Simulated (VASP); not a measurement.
# CaOsO3 (Pm-3m) in VASP: single point with r2SCAN

Aim: the single point of CaOsO3 with r2SCAN.

All numbers are computed with VASP 6.6.1; they aren't measurements. Logs are shortened: lines on timing, memory, paths and dates and some standing lists are left out, and cuts for length are marked.

## 1. The cell of the first run

Symmetry: Pm-3m, No. 221, cubic system. Conventional cell: a = 3.952 Å, b = 3.952 Å, c = 3.952 Å, α = 90.00°, β = 90.00°, γ = 90.00°. Ca (site symmetry m-3m) has 12 O at 2.79 Å and 8 Os at 3.42 Å within 3.7 Å. Os (site symmetry m-3m) has 6 O at 1.98 Å within 2.6 Å. O (site symmetry 4/mmm) has 2 Os at 1.98 Å within 2.6 Å.

## 2. Single point, r2SCAN

The input, POSCAR:

```
CaOsO3
1.0
    3.9521630000      0.0000000000      0.0000000000
    0.0000000000      3.9521630000      0.0000000000
    0.0000000000      0.0000000000      3.9521630000
Ca Os O
1 1 3
Direct
    0.0000000000      0.0000000000      0.0000000000
    0.5000000000      0.5000000000      0.5000000000
    0.5000000000      0.5000000000      0.0000000000
    0.5000000000      0.0000000000      0.5000000000
    0.0000000000      0.5000000000      0.5000000000
```

The input, INCAR.step1:

```
SYSTEM = CaOsO3
ALGO = Normal
EDIFF = 1E-5
ENCUT = 660
GGA = PE
GGA_COMPAT = .FALSE.
ISMEAR = -1
LASPH = .TRUE.
LCHARG = .FALSE.
LREAL = .FALSE.
LWAVE = .TRUE.
NBANDS = 26
NELM = 120
PREC = Accurate
SIGMA = 0.15
```

The input, INCAR.step2:

```
SYSTEM = CaOsO3
ALGO = Normal
EDIFF = 1E-6
ENCUT = 660
GGA_COMPAT = .FALSE.
ISIF = 2
ISMEAR = -1
ISTART = 1
LASPH = .TRUE.
LCHARG = .TRUE.
LELF = .TRUE.
LMIXTAU = .TRUE.
LREAL = .FALSE.
LVHAR = .TRUE.
LWAVE = .FALSE.
METAGGA = R2SCAN
NBANDS = 26
NELM = 120
PREC = Accurate
SIGMA = 0.15
```

The input, KPOINTS:

```
k-points
0
G
  5 5 5
  0 0 0
```

Potentials or basis: VASP PAW PBE potentials, release 64 (Ca_sv, Os, O).

Run with:

```bash
cat potpaw_PBE.64/Ca_sv/POTCAR potpaw_PBE.64/Os/POTCAR potpaw_PBE.64/O/POTCAR > POTCAR
cp INCAR.step1 INCAR
mpirun -np 1 vasp_std > vasp.out
cp INCAR.step2 INCAR
mpirun -np 1 vasp_std > vasp.out
```

OUTCAR:

```text
SYSTEM = CaOsO3
   EDIFF = 1E-6
   ENCUT = 660
   ISIF = 2
   ISMEAR = -1
   ISTART = 1
   LASPH = .TRUE.
   LREAL = .FALSE.
   METAGGA = R2SCAN
   NELM = 120
   PREC = Accurate

 ion  position               nearest neighbor table
   1  0.000  0.000  0.000-
   2  0.500  0.500  0.500-   3 1.98   4 1.98   5 1.98   3 1.98   4 1.98   5 1.98
   3  0.500  0.500  0.000-   2 1.98   2 1.98
   4  0.500  0.000  0.500-   2 1.98   2 1.98
   5  0.000  0.500  0.500-   2 1.98   2 1.98

  LATTYP: Found a simple cubic cell.
 ALAT       =     3.9521630000

  Lattice vectors:

 A1 = (   3.9521630000,   0.0000000000,   0.0000000000)
 A2 = (   0.0000000000,   3.9521630000,   0.0000000000)
 A3 = (   0.0000000000,   0.0000000000,   3.9521630000)

Analysis of symmetry for initial positions (statically):
=====================================================================
 Subroutine PRICEL returns:
 Original cell was already a primitive cell.

 Routine SETGRP: Setting up the symmetry group for a
 simple cubic supercell.

 Subroutine GETGRP returns: Found 48 space group operations
 (whereof 48 operations were pure point group operations)
 out of a pool of 48 trial point group operations.

The static configuration has the point symmetry O_h .

Analysis of symmetry for dynamics (positions and initial velocities):
=====================================================================
 Subroutine PRICEL returns:
 Original cell was already a primitive cell.

 Routine SETGRP: Setting up the symmetry group for a
 simple cubic supercell.

 Subroutine GETGRP returns: Found 48 space group operations
 (whereof 48 operations were pure point group operations)
 out of a pool of 48 trial point group operations.

The dynamic configuration has the point symmetry O_h .

 Subroutine INISYM returns: Found 48 space group operations
 (whereof 48 operations are pure point group operations),
 and found     1 'primitive' translations

----------------------------------------------------------------------------------------

                                     Primitive cell

  volume of cell :      61.7312

  direct lattice vectors                    reciprocal lattice vectors
     3.952163000  0.000000000  0.000000000     0.253026001  0.000000000  0.000000000
     0.000000000  3.952163000  0.000000000     0.000000000  0.253026001  0.000000000
     0.000000000  0.000000000  3.952163000     0.000000000  0.000000000  0.253026001

  length of vectors
     3.952163000  3.952163000  3.952163000     0.253026001  0.253026001  0.253026001

  position of ions in fractional coordinates (direct lattice)
     0.000000000  0.000000000  0.000000000
     0.500000000  0.500000000  0.500000000
     0.500000000  0.500000000  0.000000000
     0.500000000  0.000000000  0.500000000
     0.000000000  0.500000000  0.500000000

  ion indices of the primitive-cell ions
   primitive index   ion index
                 1           1
                 2           2
                 3           3
                 4           4
                 5           5

----------------------------------------------------------------------------------------

 KPOINTS: k-points

Automatic generation of k-mesh.
 Grid dimensions read from file:
 generate k-points for:    5    5    5

 Generating k-lattice:

  Cartesian coordinates                     Fractional coordinates (reciprocal lattice)
     0.050605200  0.000000000  0.000000000     0.200000000  0.000000000  0.000000000
     0.000000000  0.050605200  0.000000000     0.000000000  0.200000000  0.000000000
     0.000000000  0.000000000  0.050605200     0.000000000  0.000000000  0.200000000

  Length of vectors
     0.050605200  0.050605200  0.050605200

  Shift w.r.t. Gamma in fractional coordinates (k-lattice)
     0.000000000  0.000000000  0.000000000

 Subroutine IBZKPT returns following result:
 ===========================================

 Found     10 irreducible k-points:

 Following reciprocal coordinates:
            Coordinates               Weight
  0.000000  0.000000  0.000000      1.000000
  0.200000  0.000000  0.000000      6.000000
  0.400000  0.000000  0.000000      6.000000
  0.200000  0.200000  0.000000     12.000000
  0.400000  0.200000  0.000000     24.000000
  0.400000  0.400000  0.000000     12.000000
  0.200000  0.200000  0.200000      8.000000
  0.400000  0.200000  0.200000     24.000000
  0.400000  0.400000  0.200000     24.000000
  0.400000  0.400000  0.400000      8.000000
   k-points           NKPTS =     10   k-points in BZ     NKDIM =     10   number of bands    NBANDS=     26
   number of dos      NEDOS =    301   number of ions     NIONS =      5
   total plane-waves  NPLWV =  46656
   dimension x,y,z NGX =    36 NGY =   36 NGZ =   36
   dimension x,y,z NGXF=    72 NGYF=   72 NGZF=   72
   ions per type =               1   1   3
   NGX,Y,Z   is equivalent  to a cutoff of  15.14, 15.14, 15.14 a.u.
   NGXF,Y,Z  is equivalent  to a cutoff of  30.29, 30.29, 30.29 a.u.
 SYSTEM =  CaOsO3
   PREC   = accura    normal or accurate (medium, high low for compatibility)
   ISTART =      1    job   : 0-new  1-cont  2-samecut
   ICHARG =      0    charge: 1-file 2-atom 10-const
   ISPIN  =      1    spin polarized calculation?
   LNONCOLLINEAR =      F non collinear calculations
   LSORBIT =      F    spin-orbit coupling
   LASPH  =      T    aspherical Exc in radial PAW
   ENCUT  =  660.0 eV  48.51 Ry    6.96 a.u.   8.28  8.28  8.28*2*pi/ulx,y,z
   NELM   =    120;   NELMIN=  2; NELMDL=  0     # of ELM steps
   EDIFF  = 0.1E-05   stopping-criterion for ELM
   LREAL  =      F    real-space projection
   EDIFFG = 0.1E-04   stopping-criterion for IOM
   NSW    =      0    number of steps for IOM
   IBRION =     -1    ionic relax: 0-MD 1-quasi-New 2-CG
   NFREE  =      0    steps in history (QN), initial steepest desc. (CG)
   ISIF   =      2    stress and relaxation
   ISYM   =      2    0-nonsym 1-usesym 2-fastsym
   POTIM  = 0.5000    time-step for ionic-motion
   TEBEG  =    0.0;   TEEND  =   0.0 temperature during run
   PSTRESS=    0.0 pullay stress
   NELECT =      36.0000    total number of electrons
   NUPDOWN=      -1.0000    fix difference up-down
   EMIN   =  10.00;   EMAX   =-10.00  energy-range for DOS
   EFERMI =   0.00;   METHOD = LEGACY
   ISMEAR =    -1;   SIGMA  =   0.15  broadening in eV -4-tet -1-fermi 0-gaus
   EFERMI_NEDOS =   21; number of points for ismear=-14 and -15
   IALGO  =     38    algorithm
   IMIX   =      4    mixing-type and parameters
     AMIX     =   0.40;   BMIX     =  1.00
     AMIX_MAG =   1.60;   BMIX_MAG =  1.00
  volume/ion in A,a.u.               =      12.35        83.32
  Fermi-wavevector in a.u.,A,eV,Ry     =   1.367752  2.584677 25.453053  1.870747
  Thomas-Fermi vector in A             =   2.493777
   LORBIT       =      0    0 simple, 1 ext, 2 COOP (PROOUT), +10 PAW based schemes
   METAGGA = R2SCAN    functional components
   LHFCALC =     F    Hartree Fock is set to
   AEXX    =    0.0000 exact exchange contribution
   IVDW    =     0    specifies the selected vdW correction
   LEPSILON=     F    determine dielectric tensor
   LRPA    =     F    only Hartree local field effects (RPA)
 non-spin polarized calculation
  energy-cutoff  :      660.00
  volume of cell :       61.73
 maximum number of plane-waves:      2393
 NGX is ok and might be reduce to    36
   NGX = 17   NGY = 17   NGZ = 17

 number of electron      36.0000009 magnetization

 Free energy of the ion-electron system (eV)
  ---------------------------------------------------
  ext. energy  EPLUGINS =         0.00000000
  ---------------------------------------------------
  free energy    TOTEN  =       -86.71217989 eV

  energy without entropy =      -86.42246530  energy(sigma->0) =      -86.56732260

 E-fermi :   5.8304     XC(G=0): -11.8390

 val. band max:        5.8224137161   @ k =   0.4000   0.2000   0.2000
 cond. band min:       5.8818739285   @ k =   0.4000   0.4000   0.2000
 fundamental gap:      0.0594602124
 Fermi energy:         5.8304477592

 k-point     1 :       0.0000    0.0000    0.0000
  band No.  band energies     occupation
      1     -37.8370      2.00000
      2     -17.9095      2.00000
      3     -17.9095      2.00000
      4     -17.9095      2.00000
      5     -16.0140      2.00000
      6     -14.9959      2.00000
[... 18 lines left out ...]
     25      10.0956      0.00000
     26      10.0956      0.00000

 k-point     2 :       0.2000    0.0000    0.0000
  band No.  band energies     occupation
      1     -37.8354      2.00000
      2     -17.9963      2.00000
      3     -17.9065      2.00000
      4     -17.9065      2.00000
      5     -15.7971      2.00000
      6     -14.9866      2.00000
[... 18 lines left out ...]
     25       9.9943      0.00000
     26      10.3041      0.00000

 k-point     3 :       0.4000    0.0000    0.0000
  band No.  band energies     occupation
      1     -37.8328      2.00000
      2     -18.1208      2.00000
      3     -17.9017      2.00000
      4     -17.9017      2.00000
      5     -15.4712      2.00000
      6     -14.9714      2.00000
[... 18 lines left out ...]
     25      10.6224      0.00000
     26      10.6224      0.00000

 k-point     4 :       0.2000    0.2000    0.0000
  band No.  band energies     occupation
      1     -37.8339      2.00000
      2     -18.0027      2.00000
      3     -17.9520      2.00000
      4     -17.9033      2.00000
      5     -15.6146      2.00000
      6     -14.9109      2.00000
[... 18 lines left out ...]
     25      10.1728      0.00000
     26      10.2940      0.00000
[... 90 lines left out ...]
      1     -37.8300      2.00000
      2     -18.0549      2.00000
      3     -17.9485      2.00000
      4     -17.9265      2.00000
      5     -15.1805      2.00000
      6     -14.8076      2.00000
[... 18 lines left out ...]
     25      10.4356      0.00000
     26      10.9497      0.00000

 k-point     9 :       0.4000    0.4000    0.2000
  band No.  band energies     occupation
      1     -37.8277      2.00000
      2     -18.0114      2.00000
      3     -17.9961      2.00000
      4     -17.9213      2.00000
      5     -15.0537      2.00000
      6     -14.5220      2.00000
[... 18 lines left out ...]
     25      10.6553      0.00000
     26      12.4632      0.00000

 k-point    10 :       0.4000    0.4000    0.4000
  band No.  band energies     occupation
      1     -37.8255      2.00000
      2     -17.9800      2.00000
      3     -17.9663      2.00000
      4     -17.9663      2.00000
      5     -14.6079      2.00000
      6     -14.5132      2.00000
[... 18 lines left out ...]
     25      12.4580      0.00000
     26      12.4674      0.00000

------------------------ aborting loop because EDIFF is reached ----------------------------------------

  FORCE on cell =-STRESS in cart. coord.  units (eV):
  Direction    XX          YY          ZZ          XY          YZ          ZX
  --------------------------------------------------------------------------------------
  -------------------------------------------------------------------------------------
  Total       -1.5440934     -1.5440934     -1.5440934     -0.0000000      0.0000000     -0.0000000
  in kB      -40.0755611    -40.0755611    -40.0755611     -0.0000000      0.0000000     -0.0000000
  external PRESSURE =     -40.0755611 kB  Pullay stress =       0.0000000 kB

 VOLUME and BASIS-vectors are now :
 -----------------------------------------------------------------------------
  energy-cutoff  :      660.00
  volume of cell :       61.73
      direct lattice vectors                 reciprocal lattice vectors
     3.952163000  0.000000000  0.000000000     0.253026001  0.000000000  0.000000000
     0.000000000  3.952163000  0.000000000     0.000000000  0.253026001  0.000000000
     0.000000000  0.000000000  3.952163000     0.000000000  0.000000000  0.253026001

 POSITION                                       TOTAL-FORCE (eV/Angst)
 -----------------------------------------------------------------------------------
      0.00000      0.00000      0.00000         0.000000      0.000000      0.000000
      1.97608      1.97608      1.97608         0.000000      0.000000      0.000000
      1.97608      1.97608      0.00000         0.000000      0.000000      0.000000
      1.97608      0.00000      1.97608         0.000000      0.000000      0.000000
      0.00000      1.97608      1.97608         0.000000      0.000000      0.000000
 -----------------------------------------------------------------------------------
    total drift:                                0.000000      0.000000      0.000000

  FREE ENERGIE OF THE ION-ELECTRON SYSTEM (eV)
  ---------------------------------------------------
  free  energy   TOTEN  =       -86.7121798950 eV

  energy  without entropy=      -86.4224653027  energy(sigma->0) =      -86.56732260
```

Wall time 1.8 min (1 thread of Intel Xeon (Emerald Rapids), shared host); peak memory 0.23 GiB.

Results:

```
Free energy            : -86.7122 eV
Pressure               : -4.0 GPa
Band gap on the k mesh : zero (bands 18 and 19 overlap by 3.66 eV)
```

Caveat: the cell stands under tension; the PAW data sets were made with another functional, which shifts forces and pressure a little; spin-orbit coupling is left out, which moves the levels of the heavy elements.

The gap in the log of VASP goes by the Fermi energy; the results here count the filled bands.